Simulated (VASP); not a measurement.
CsP2H3N: single point with PBEsol

CsP2H3N:

```
Cs H P N
1.0
     6.83665    0.00000    0.00000
     0.00000   12.83058    0.00000
    -1.89240    0.00000    6.52217
Cs H P N
4 12 8 4
Cartesian
  3.8877 11.3619 5.2061
  0.4590 4.7018 4.5761
  1.0435 1.5844 1.0977
  4.5728 7.6187 1.9165
  0.9917 9.1793 5.1458
  3.0851 1.9289 5.1913
  3.7219 3.7717 1.5452
  2.3620 10.3604 2.0917
  0.7815 9.4325 3.5214
  2.9084 1.8280 6.9689
  3.1206 4.4894 2.9204
  2.3736 10.7985 0.4506
  0.9065 10.7274 4.6036
  2.8540 3.7077 6.2901
  4.5242 3.0084 2.9051
  1.4878 9.1223 0.8156
  0.1601 12.4613 4.2523
  3.7843 5.7926 5.4847
  4.9409 0.4728 2.3773
  1.2403 6.7069 0.6911
  -1.7393 7.7012 5.5398
  5.7974 1.3095 4.1267
  6.7531 5.1160 0.7045
  -0.7477 11.5076 2.4141
  1.1999 9.8473 4.4169
  2.5426 2.3856 6.0587
  3.3550 3.6304 2.5192
  2.6684 9.9907 1.1411
```

```yaml
Program: VASP 6.6.1
Task: single point
Functional: PBEsol
Potentials_or_basis: VASP PAW PBE potentials, release 64 (Cs_sv, H, P, N)
Cutoff: 520 eV
k_mesh: 2 × 1 × 2
Occupations: fermi-dirac, width 0.05 eV
Spin: no spin polarisation
```

* Pressure: -2.3 GPa
* Largest force: 6.654 eV/Å
* Band gap on the k mesh: 1.55 eV, indirect (least direct gap 1.59 eV)

Forces on the atoms (eV/Å):
```
Cs  -0.322 -0.225  0.195
Cs  -0.107 -0.118 -0.180
Cs   0.586  0.115  0.105
Cs  -0.033  0.220  0.027
H   -0.187 -0.110  0.579
H   -0.808  1.760  1.942
H   -0.672  0.251  0.649
H    0.061 -0.373 -0.979
H    0.557  1.018  1.463
H   -0.745  1.268 -1.729
H    0.466  2.142  1.356
H    0.591 -1.395  1.371
H   -1.549  3.388  0.991
H   -0.299 -4.426 -1.178
H   -3.835  2.382 -0.501
H    3.147  2.146  1.105
P    0.323 -0.402 -0.803
P    0.743  0.988  0.275
P   -1.013  0.185 -0.397
P    0.100  1.367 -0.288
P   -0.206 -1.437  0.481
P   -0.743  1.141 -0.346
P   -0.458 -0.956 -0.195
P    0.635  0.536  1.130
N    1.812 -5.698 -2.920
N    1.759  1.718  0.860
N    4.101 -4.920 -1.461
N   -3.904 -0.564 -1.553
```

Stress tensor (GPa, compression positive):
```
-2.33 -1.10 -1.22
-1.10 -1.70 -0.31
-1.22 -0.31 -2.92
```

Levels at points of the mesh, in eV from the valence-band top:
```tsv
k point	band 51	band 52	band 53	band 54	band 55	band 56	band 57	band 58
(0.00, 0.00, 0.00)	-0.39	-0.37	-0.28	-0.16	1.62	2.08	2.17	2.43
(0.50, 0.00, 0.00)	-0.48	-0.31	-0.29	-0.03	1.55	1.65	1.96	2.21
(0.00, 0.00, 0.50)	-0.48	-0.46	-0.35	-0.18	1.77	2.10	2.26	2.28
(0.50, 0.00, 0.50)	-0.43	-0.38	-0.31	0.00	1.81	1.99	2.11	2.46
```

It took 3.8 min on 1 thread of Intel(R) Xeon(R) 6975P-C (Granite Rapids), on a shared host, peak memory 0.66 GiB.

Caveat: the k mesh is coarse (spacing up to 0.49 Å⁻¹), so the values aren't converged; the PAW data sets were made with another functional, which shifts forces and pressure a little; spin-orbit coupling is left out, which moves the levels of the heavy elements; an odd mesh through Γ misses points on the zone boundary, where band edges often lie.
